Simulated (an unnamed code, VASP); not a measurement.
# CO2: VASP beside the unnamed code

One calculation is typed for both programs; each brings its own data sets. How far apart do they land? The cell is taken from a series of runs on this material, whose earlier steps may have relaxed, scaled, displaced or heated it; both programs get it as it stands.

Calculated with the unnamed code; plane waves, with VASP 6.6.1 beside it; PBE.

## (1) The starting structure

Symmetry: Pbca, No. 61, orthorhombic system. The conventional cell has a = 5.497 Å, b = 5.497 Å, c = 5.717 Å, α = 90.00°, β = 90.00°, γ = 90.00°. Nearest to C lie 2 O at 1.17 Å. Nearest to O lie 1 C at 1.17 Å. Farther neighbours and most contacts between anions are not listed.

Coordinates:

```xyz
12
Lattice="5.4971 0.0000 0.0000 0.0000 5.4971 0.0000 0.0000 0.0000 5.7170" Properties=species:S:1:pos:R:3 pbc="T T T"
C     0.0000    0.0000    0.0000
C     2.7485    0.0000    2.8585
C     2.7485    2.7485    0.0000
C     0.0000    2.7485    2.8585
O     0.6542    0.6914    0.6771
O     2.0944    4.8057    3.5356
O     3.4027    2.0571    5.0398
O     4.8429    3.4399    2.1813
O     4.8429    4.8057    5.0398
O     3.4027    0.6914    2.1813
O     2.0944    3.4399    0.6771
O     0.6542    2.0571    3.5356
```

## (2) VASP: single point, PBE, pair 1

With cell and atoms fixed, the geometry can't cause a difference; cores, projectors, grids and the points listed under the comparison can.

Lines of VASP's logs that name or quote its potential files are left out.

Contents of INCAR:

```
SYSTEM = CO2
PREC = Accurate
ENCUT = 600
EDIFF = 1E-06
NELM = 120
ISMEAR = -1
SIGMA = 0.02
LREAL = .FALSE.
ALGO = Normal
GGA = PE
NBANDS = 44
LORBIT = 11
LWAVE = .FALSE.
LCHARG = .FALSE.
ISIF = 2
LASPH = .TRUE.
GGA_COMPAT = .FALSE.
EFERMI = MIDGAP
KPAR = 2
```

Contents of POSCAR:

```
CO2
1.0
    5.4970732800      0.0000000000      0.0000000000
    0.0000000000      5.4970732800      0.0000000000
    0.0000000000      0.0000000000      5.7169562112
C O
4 8
Direct
    0.0000000000      0.0000000000      0.0000000000
    0.5000000000      0.0000000000      0.5000000000
    0.5000000000      0.5000000000      0.0000000000
    0.0000000000      0.5000000000      0.5000000000
    0.1190031571      0.1257737266      0.1184433264
    0.3809968429      0.8742262734      0.6184433264
    0.6190031571      0.3742262734      0.8815566736
    0.8809968429      0.6257737266      0.3815566736
    0.8809968429      0.8742262734      0.8815566736
    0.6190031571      0.1257737266      0.3815566736
    0.3809968429      0.6257737266      0.1184433264
    0.1190031571      0.3742262734      0.6184433264
```

Contents of KPOINTS:

```
Automatic mesh
0
Gamma
4 4 4
0 0 0
```

Potentials, in the order of the species: C and O (PBE family, release 64).

Launch:

```console
mpirun -np 2 vasp_std
```

Numbers of over 12 decimals in the logs are rounded to 6 here.

What it wrote:

```text
[banner, memory and clock lines left out]
running    2 mpi-ranks, on    1 nodes
 distrk:  each k-point on    1 cores,    2 groups
 distr:  one band on    1 cores,    1 groups

 POSCAR found type information on POSCAR C O
 POSCAR found :  2 types and      12 ions
 LDA part: xc-table for (Slater+PW92), standard interpolation
 POSCAR, INCAR and KPOINTS ok, starting setup
 FFT: planning ... GRIDC
 FFT: planning ... GRID_SOFT
 FFT: planning ... GRID
 WAVECAR not read
 entering main loop
       N       E                     dE             d eps       ncg     rms          rms(c)
DAV:   1     0.430837938155E+03    0.43084E+03   -0.36274E+04  2376   0.149E+03
DAV:   2    -0.660518650887E+02   -0.49689E+03   -0.48106E+03  3092   0.330E+02
DAV:   3    -0.980661595329E+02   -0.32014E+02   -0.31749E+02  2808   0.865E+01
DAV:   4    -0.984765592518E+02   -0.41040E+00   -0.40868E+00  2840   0.109E+01
DAV:   5    -0.984829785837E+02   -0.64193E-02   -0.64182E-02  2720   0.133E+00    0.190E+01
DAV:   6    -0.926231569960E+02    0.58598E+01   -0.17939E+01  2680   0.224E+01    0.871E+00
DAV:   7    -0.922318835211E+02    0.39127E+00   -0.90811E-01  2704   0.527E+00    0.489E+00
DAV:   8    -0.921323540386E+02    0.99529E-01   -0.66426E-01  2636   0.387E+00    0.104E+00
DAV:   9    -0.921176880071E+02    0.14666E-01   -0.52673E-02  2568   0.127E+00    0.422E-01
DAV:  10    -0.921185477898E+02   -0.85978E-03   -0.10256E-02  2776   0.462E-01    0.831E-02
DAV:  11    -0.921187875537E+02   -0.23976E-03   -0.28578E-04  2704   0.972E-02    0.355E-02
DAV:  12    -0.921188491278E+02   -0.61574E-04   -0.50628E-05  2732   0.406E-02    0.545E-03
DAV:  13    -0.921188495714E+02   -0.44362E-06   -0.22951E-06  1928   0.919E-03
   1 F= -.92118850E+02 E0= -.92118850E+02  d E =0.000000E+00
```

From OUTCAR (step 2):

```text
ion  position               nearest neighbor table
   1  0.000  0.000  0.000-   5 1.17   9 1.17
   2  0.500  0.000  0.500-   6 1.17  10 1.17
   3  0.500  0.500  0.000-   7 1.17  11 1.17
   4  0.000  0.500  0.500-   8 1.17  12 1.17
   5  0.119  0.126  0.118-   1 1.17
   6  0.381  0.874  0.618-   2 1.17
   7  0.619  0.374  0.882-   3 1.17
   8  0.881  0.626  0.382-   4 1.17
   9  0.881  0.874  0.882-   1 1.17
  10  0.619  0.126  0.382-   2 1.17
  11  0.381  0.626  0.118-   3 1.17
  12  0.119  0.374  0.618-   4 1.17

  LATTYP: Found a simple tetragonal cell.
 ALAT       =     5.4970732800
 C/A-ratio  =     1.0400000000

 Subroutine GETGRP returns: Found  8 space group operations
 (whereof  2 operations were pure point group operations)

The static configuration has the point symmetry S_2 .
 The point group associated with its full space group is D_2h.

 Found     27 irreducible k-points:

   k-points           NKPTS =     27   k-points in BZ     NKDIM =     27   number of bands    NBANDS=     44

   dimension x,y,z NGX =    48 NGY =   48 NGZ =   48
   dimension x,y,z NGXF=    96 NGYF=   96 NGZF=   96

   ENCUT  =  600.0 eV  44.10 Ry    6.64 a.u.  10.98 10.98 11.42*2*pi/ulx,y,z

   NELECT =      64.0000    total number of electrons

 k-points in reciprocal lattice and weights: Automatic mesh
   0.00000000  0.00000000  0.00000000       0.016
   0.25000000  0.00000000  0.00000000       0.031
   0.00000000  0.25000000  0.00000000       0.031
   0.50000000  0.00000000  0.00000000       0.016
   0.00000000  0.50000000  0.00000000       0.016
   0.25000000  0.25000000  0.00000000       0.062
   0.50000000  0.25000000  0.00000000       0.031
  -0.25000000  0.50000000  0.00000000       0.031
   0.50000000  0.50000000  0.00000000       0.016
[...]
-0.25000000  0.50000000  0.50000000       0.031
   0.50000000  0.50000000  0.50000000       0.016

 average (electrostatic) potential at core
       1 -58.4229       2 -58.4229       3 -58.4229       4 -58.4229       5 -77.4157
       6 -77.4157       7 -77.4157       8 -77.4157       9 -77.4157      10 -77.4157
      11 -77.4157      12 -77.4157

 E-fermi :  -0.0877

 k-point     1 :       0.0000    0.0000    0.0000
  band No.  band energies     occupation
    ...
     28      -3.7278      2.00000
     29      -3.7207      2.00000
     30      -3.6865      2.00000
     31      -3.5500      2.00000
     32      -3.4666      2.00000
     33       3.2913      0.00000
     34       4.4439      0.00000
     35       4.4781      0.00000
     36       4.5283      0.00000
     37       4.6924      0.00000
    ...

 k-point     2 :       0.2500    0.0000    0.0000
  band No.  band energies     occupation
    ...
     28      -3.7517      2.00000
     29      -3.7516      2.00000
     30      -3.6501      2.00000
     31      -3.6061      2.00000
     32      -3.5329      2.00000
     33       3.7056      0.00000
     34       4.4676      0.00000
     35       4.5318      0.00000
     36       4.6043      0.00000
     37       4.6481      0.00000
    ...

 k-point     3 :       0.0000    0.2500    0.0000
  band No.  band energies     occupation
    ...
     28      -3.7569      2.00000
     29      -3.7184      2.00000
     30      -3.6823      2.00000
     31      -3.6127      2.00000
     32      -3.5266      2.00000
     33       3.7131      0.00000
     34       4.3848      0.00000
     35       4.5768      0.00000
     36       4.5796      0.00000
     37       4.6379      0.00000
    ...

  Total        3.2124801      3.4120013      3.0355339      0.0000000      0.0000000      0.0000000
  in kB       29.7936090     31.6440351     28.1525512      0.0000000      0.0000000      0.0000000
  external PRESSURE =      29.8633984 kB  Pullay stress =       0.0000000 kB

  energy-cutoff  :      600.00
  volume of cell :      172.75
      direct lattice vectors                 reciprocal lattice vectors
     5.497073280  0.000000000  0.000000000     0.181914984  0.000000000  0.000000000
     0.000000000  5.497073280  0.000000000     0.000000000  0.181914984  0.000000000
     0.000000000  0.000000000  5.716956211     0.000000000  0.000000000  0.174918254

 POSITION                                       TOTAL-FORCE (eV/Angst)
 -----------------------------------------------------------------------------------
      0.00000      0.00000      0.00000         0.000000      0.000000      0.000000
      2.74854      0.00000      2.85848         0.000000      0.000000      0.000000
      2.74854      2.74854      0.00000         0.000000      0.000000      0.000000
      0.00000      2.74854      2.85848         0.000000      0.000000      0.000000
      0.65417      0.69139      0.67714         0.343168      0.367138      0.354577
      2.09437      4.80569      3.53561        -0.343168     -0.367138      0.354577
      3.40271      2.05715      5.03982         0.343168     -0.367138     -0.354577
      4.84290      3.43992      2.18134        -0.343168      0.367138     -0.354577
      4.84290      4.80569      5.03982        -0.343168     -0.367138     -0.354577
      3.40271      0.69139      2.18134         0.343168      0.367138     -0.354577
      2.09437      3.43992      0.67714        -0.343168      0.367138      0.354577
      0.65417      2.05715      3.53561         0.343168     -0.367138      0.354577
 -----------------------------------------------------------------------------------
    total drift:                                0.000000     -0.000000     -0.000000

  FREE ENERGIE OF THE ION-ELECTRON SYSTEM (eV)
  ---------------------------------------------------
  free  energy   TOTEN  =       -92.1188495714 eV

  energy  without entropy=      -92.1188495714  energy(sigma->0) =      -92.11884957

 total charge
# of ion       s       p       d       tot
------------------------------------------
    1        0.936   1.816   0.000   2.752
    2        0.936   1.816   0.000   2.752
    3        0.936   1.816   0.000   2.752
    4        0.936   1.816   0.000   2.752
    5        1.599   3.563   0.000   5.162
    6        1.599   3.563   0.000   5.162
    7        1.599   3.563   0.000   5.162
    8        1.599   3.563   0.000   5.162
    9        1.599   3.563   0.000   5.162
   10        1.599   3.563   0.000   5.162
   11        1.599   3.563   0.000   5.162
   12        1.599   3.563   0.000   5.162
--------------------------------------------------
tot         16.538  35.767   0.000  52.305

[... 3 further parts left out ...]
```

The run ends at a pressure of 2.99 GPa, with forces up to 0.62 eV/Å.

## (3) the unnamed code: single point, PBE, pair 1

The unnamed code runs on its PAW soft_1 files.

The same cell, functional, mesh and smearing now go to the unnamed code, which takes its cutoff from its data sets.

Contents of input.yaml:

```yaml
crystal:
  lattice:
    - [5.49707328, 0.0, 0.0]
    - [0.0, 5.49707328, 0.0]
    - [0.0, 0.0, 5.7169562112]
  atoms:
    - { symbol: C, position: [0.0, 0.0, 0.0] }
    - { symbol: C, position: [0.5, 0.0, 0.5] }
    - { symbol: C, position: [0.5, 0.5, 0.0] }
    - { symbol: C, position: [0.0, 0.5, 0.5] }
    - { symbol: O, position: [0.1190031571, 0.1257737266, 0.1184433264] }
    - { symbol: O, position: [0.3809968429, 0.8742262734, 0.6184433264] }
    - { symbol: O, position: [0.6190031571, 0.3742262734, 0.8815566736] }
    - { symbol: O, position: [0.8809968429, 0.6257737266, 0.3815566736] }
    - { symbol: O, position: [0.8809968429, 0.8742262734, 0.8815566736] }
    - { symbol: O, position: [0.6190031571, 0.1257737266, 0.3815566736] }
    - { symbol: O, position: [0.3809968429, 0.6257737266, 0.1184433264] }
    - { symbol: O, position: [0.1190031571, 0.3742262734, 0.6184433264] }
kpoints:
  mp_grid: { grid: [4, 4, 4] }
  band_path:
    path:
      - [0.0, 0.0, 0.0]
      - [0.0, 0.5, 0.0]
      - [0.5, 0.5, 0.0]
      - [0.5, 0.5, 0.5]
      - [0.5, 0.0, 0.0]
    npoints: 1
hamiltonian:
  xc: pbe
  pseudopotentials: { kind: paw, paw: { folder: soft_1 } }
scf:
  occupations: { method: fermi_dirac, width: 0.02 }
  n_extra_bands: 8
output:
  eigenvalues: true
  forces: true
  stress: true
```

Launch:

```console
dft run input.yaml --threads 3 --pin off --max-ram 92160MiB --backend cuda --events-out ev --progress --plain --runs-dir out --devices 1 --max-vram 13GiB
```

What it wrote:

```text
scf.n_extra_bands = 8 over 32 filled bands (N_el = 64.0): the run solves 40 bands
GPUs: using 1 of 1 available (devices: 1).
Engine: dft, x86_64-unknown-linux-gnu
Pseudopotentials: kind: paw
Pseudopotential: C, paw, valence charge 4, recommended cutoff 420 eV (normal), soft_1/C.paw
Pseudopotential: O, paw, valence charge 6, recommended cutoff 420 eV (normal), soft_1/O.paw
Functional definition: PBE
  parameter kappa = 0.804
  parameter beta = 0.066725
  exchange = pbe_x(kappa = kappa, mu = beta*pi^2/3)
  correlation = pbe_c(beta = beta)
device memory: the entry about to start is reckoned to put 2.5 GiB on a device that reports 49.7 GiB free (of which the cap on the GPU budget leaves the run 13.0 GiB)
GPU FFT provider: cuFFT
GPU libraries: cuBLAS 13.8.2, cuFFT 12.4.0, cuSOLVER 12.3.4
Crystal: 12 atoms, lattice volume = 172.754 Å³
Basis set: ecut = 420 eV, 3375 PW (Γ), exchange–correlation on 80×80×80 points (8 copies of the dense FFT grid, shifted against one another)
Bands: 40, of which v1, the nominal top of the filled ones, is band 32 counted from 1 (31 counted from 0)
Symmetry: 8 space group operations
Space group: Pbca (ITA 61), of the structure as read, at distance tolerance 5.6e-5 Å
k-points: 27 of 64
Non-local potential: C, projectors of the file, l = 0: 2, l = 1: 2, l = 2: 1
Non-local potential: O, projectors of the file, l = 0: 2, l = 1: 2, l = 2: 1
PAW form: soft (Blöchl's): semilocal exchange-correlation on the pseudo side does not see the compensation charge
PAW one-centre angular grid: C, 110 points (default); XC on 64 Gauss nodes
PAW one-centre angular grid: O, 110 points (default); XC on 64 Gauss nodes
Initial density: superposition of atomic densities (chi_scale 0.1, normalization cell, long waves kept (reshape's long-wave potential 0.02 eV rms))
Initial wavefunctions: pseudopotential atomic-orbital guess
GPU buffer pool allocated for 64000 grid points (all kernels)
GPU transforms: local potential and band sums: pruned to the plane-wave sphere, on 40×40×40
Functional: x = pbe(κ = 0.804, μ = 0.219515), c = pbe(β = 0.066725)
SCF iter   1: F=—  HF=-5543.106496 eV  |F-HF|=—  |Δ(HF+E_count)|=         —  Δρ=9.78e-2  dr2=1.20e1  ethr=3.10e-3  ⟨swp⟩=5.9  Hψ=4523  notcnv=0
preconditioner: auto → Resta (q_TF=auto, 2.312 Å⁻¹)  ε∞=3.0  [insulator: Δε(μ)=7.835 eV  Ē_g=15.935 eV  σ=0.020 eV  W_gap=1.00  n_scr=32 (ndim 8)  ℏωp=22.6 eV  f_vac=0.076  D(μ)=0.00/eV (n_scr^D=0)  ε∞_Penn≈3.0]
SCF iter   2: F=—  HF=-5540.021168 eV  |F-HF|=—  |Δ(HF+E_count)|=    3.09e0  Δρ=4.14e-2  dr2=1.60e0  ethr=3.10e-3  ⟨swp⟩=3.0  Hψ=2376  notcnv=0  defer=108
SCF iter   3: F=—  HF=-5539.652914 eV  |F-HF|=—  |Δ(HF+E_count)|=   3.68e-1  Δρ=1.68e-2  dr2=3.60e-1  ethr=2.50e-3  ⟨swp⟩=2.3  Hψ=1643  notcnv=0  defer=108
SCF iter   4: F=—  HF=-5539.594813 eV  |F-HF|=—  |Δ(HF+E_count)|=   5.81e-2  Δρ=4.35e-3  dr2=1.38e-2  ethr=5.63e-4  ⟨swp⟩=2.1  Hψ=1943  notcnv=0  defer=108
SCF iter   5: F=—  HF=-5539.601185 eV  |F-HF|=—  |Δ(HF+E_count)|=   6.37e-3  Δρ=6.07e-4  dr2=6.99e-4  ethr=2.16e-5  ⟨swp⟩=2.2  Hψ=2065  notcnv=0  defer=108
SCF iter   6: F=—  HF=-5539.601551 eV  |F-HF|=—  |Δ(HF+E_count)|=   3.65e-4  Δρ=1.91e-4  dr2=3.47e-5  ethr=1.09e-6  ⟨swp⟩=2.0  Hψ=1855  notcnv=0  defer=108
SCF iter   7: F=—  HF=-5539.601540 eV  |F-HF|=—  |Δ(HF+E_count)|=   1.06e-5  Δρ=2.56e-5  dr2=6.21e-7  ethr=5.42e-8  ⟨swp⟩=2.0  Hψ=1620  notcnv=0  defer=108
SCF iter   8: F=-5539.601541 eV  HF=-5539.601541 eV  |F-HF|=2.67e-8  |Δ(HF+E_count)|=   5.55e-7  Δρ=7.36e-6  dr2=6.09e-8  ethr=1.56e-10  ⟨swp⟩=11.9  Hψ=5783  notcnv=0
SCF 1 converged in 8 iterations: F = -5539.601541 eV  dr2 = 6.09e-8
  greatest PAW one-centre occupation: 0.882 electrons in one spin orbital (limit 2), on the O atom at site 11 (counted from 0), in its partial waves of l = 0
device memory: the entry about to start is reckoned to put 2.2 GiB on a device that reports 49.7 GiB free (of which the cap on the GPU budget leaves the run 13.0 GiB)
NSCF: frozen V_eff on 5 k-points
SCF converged after 8 iterations
Free energy (F): -5539.601541 eV
Harris-Foulkes:  -5539.601541 eV  (|F-HF|=2.67e-8)
Internal energy: -5539.601541 eV  (E = F + TS)
E sigma→0 (E₀):  -5539.601541 eV
Fermi energy:    1.480484 eV
--- Per-component energies (eV) ---
  E_band       = -585.418748
  E_kinetic    = 1679.691157
  E_local      = -4690.000038  (includes V_loc(G=0)·N_el)
  E_nonlocal   = 519.371998
  E_hartree    = 1612.373419
  E_xc         = -744.221085
  E_vxc        = -939.136354  (∫ρ·V_xc dr)
  E_paw        = -1703.388127  (= ΣΔE_a)
  E_vpaw       = -380.112963  (= ΣTr[D̂ρ^β])
  E_aug_tail   = 0.006204  (compensation charges beyond the density's cutoff)
  E_ewald      = -2213.435067
  E_smearing   = -0.000000  (= −TS)
  E_closure    = 0.000000  (closes the sum)
  Σ components = -5539.601541   (vs F -5539.601541, Δ=0.00e0)
--- Forces (eV/Å), atoms counted from 1 ---
  atom   1  C      0.00000000     0.00000000     0.00000000
  atom   2  C      0.00000000     0.00000000     0.00000000
  atom   3  C     -0.00000000    -0.00000000     0.00000000
  atom   4  C     -0.00000000    -0.00000000    -0.00000000
  atom   5  O      0.00170034     0.00611883     0.00180531
  atom   6  O     -0.00170034    -0.00611883     0.00180531
  atom   7  O      0.00170034    -0.00611883    -0.00180531
  atom   8  O     -0.00170034     0.00611883    -0.00180531
  atom   9  O     -0.00170034    -0.00611883    -0.00180531
  atom  10  O      0.00170034     0.00611883    -0.00180531
  atom  11  O     -0.00170034     0.00611883     0.00180531
  atom  12  O      0.00170034    -0.00611883     0.00180531
  max |Σ_I F_I| component: 1.30e-18 eV/Å
--- Stress (GPa, compression-positive) ---
        1.769997       0.000000       0.000000
        0.000000       1.763426       0.000000
        0.000000       0.000000       1.490616
  P = ⅓ Tr σ = 1.6747 GPa (16.747 kbar)
--- Band table (eV; the first three rows and the last of 27) ---
  k-point 0: bands = [... 28 lower, -2.1686, -2.1341, -1.9974, -1.9136, 4.8629, 5.9938, 6.0274, 6.0776, ... 4 higher]
  k-point 1: bands = [... 28 lower, -2.1825, -2.1179, -2.0944, -1.9398, 5.2469, 5.9710, 6.1209, 6.1231, ... 4 higher]
  k-point 2: bands = [... 28 lower, -2.2766, -2.2766, -2.0169, -2.0169, 5.9614, 5.9614, 6.1630, 6.1630, ... 4 higher]
  k-point 26: bands = [... 28 lower, -2.2543, -2.2543, -2.2543, -2.2543, 5.9662, 5.9662, 5.9662, 5.9662, ... 4 higher]
```

Wall time 7.1 s (1 × NVIDIA H100 80GB HBM3 (shared by up to 6 runs) with 3 threads of AMD EPYC 7R13 (Zen 3), shared host); peak memory 0.93 GiB.

In the SCF lines HF is the Harris–Foulkes energy and dr2 the Hartree energy of the density residual, in eV; the loop may stop once dr2 is under the threshold and the program's other checks hold. Hψ counts applications of the Hamiltonian.

## (4) Differences

Known differences besides the potentials themselves: the cutoff is 420 eV in the unnamed code and 600 eV in VASP. Total energies have different zeros and are not compared.

Compared:

| quantity | unnamed code | VASP | difference |
| --- | --- | --- | --- |
| pressure (GPa) | 1.67 | 2.99 | -1.31 |
| gap on the k mesh (eV) | 6.777 | 6.758 | +0.019 |

Forces on 7 of the 12 atoms, those with the largest forces and the largest differences (eV/Å; atoms numbered as in POSCAR):

| atom | unnamed code x, y, z | VASP x, y, z |
| --- | --- | --- |
| O5 | 0.002, 0.006, 0.002 | 0.343, 0.367, 0.355 |
| O6 | -0.002, -0.006, 0.002 | -0.343, -0.367, 0.355 |
| O7 | 0.002, -0.006, -0.002 | 0.343, -0.367, -0.355 |
| O8 | -0.002, 0.006, -0.002 | -0.343, 0.367, -0.355 |
| O10 | 0.002, 0.006, -0.002 | 0.343, 0.367, -0.355 |
| O11 | -0.002, 0.006, 0.002 | -0.343, 0.367, 0.355 |
| O12 | 0.002, -0.006, 0.002 | 0.343, -0.367, 0.355 |

The forces differ by 287 meV/Å r.m.s., where the r.m.s. force is 0.003 eV/Å in the unnamed code and 0.290 eV/Å in VASP: the atoms lie near their places of rest in the unnamed code, so a percentage would say little (all taken over all components). A gap on the mesh is an upper bound, since the band edges may lie between its points.

(Part 1 of 2 ends here.)

[Lines on the potential files, build, host, timing and source positions are cut from VASP's logs without a mark.]

[Logs are printed without paths, hosts, clocks, repeated set-up lines and the standing remarks that a program may print on its own settings, such as how far it seeks lower states.]

[Hosts, paths, dates, database ids (printed as entryN), source tags and the programs' standing remarks are cut or masked in the printed files.]

[VASP runs that did not converge can be left out without a line of their own.]
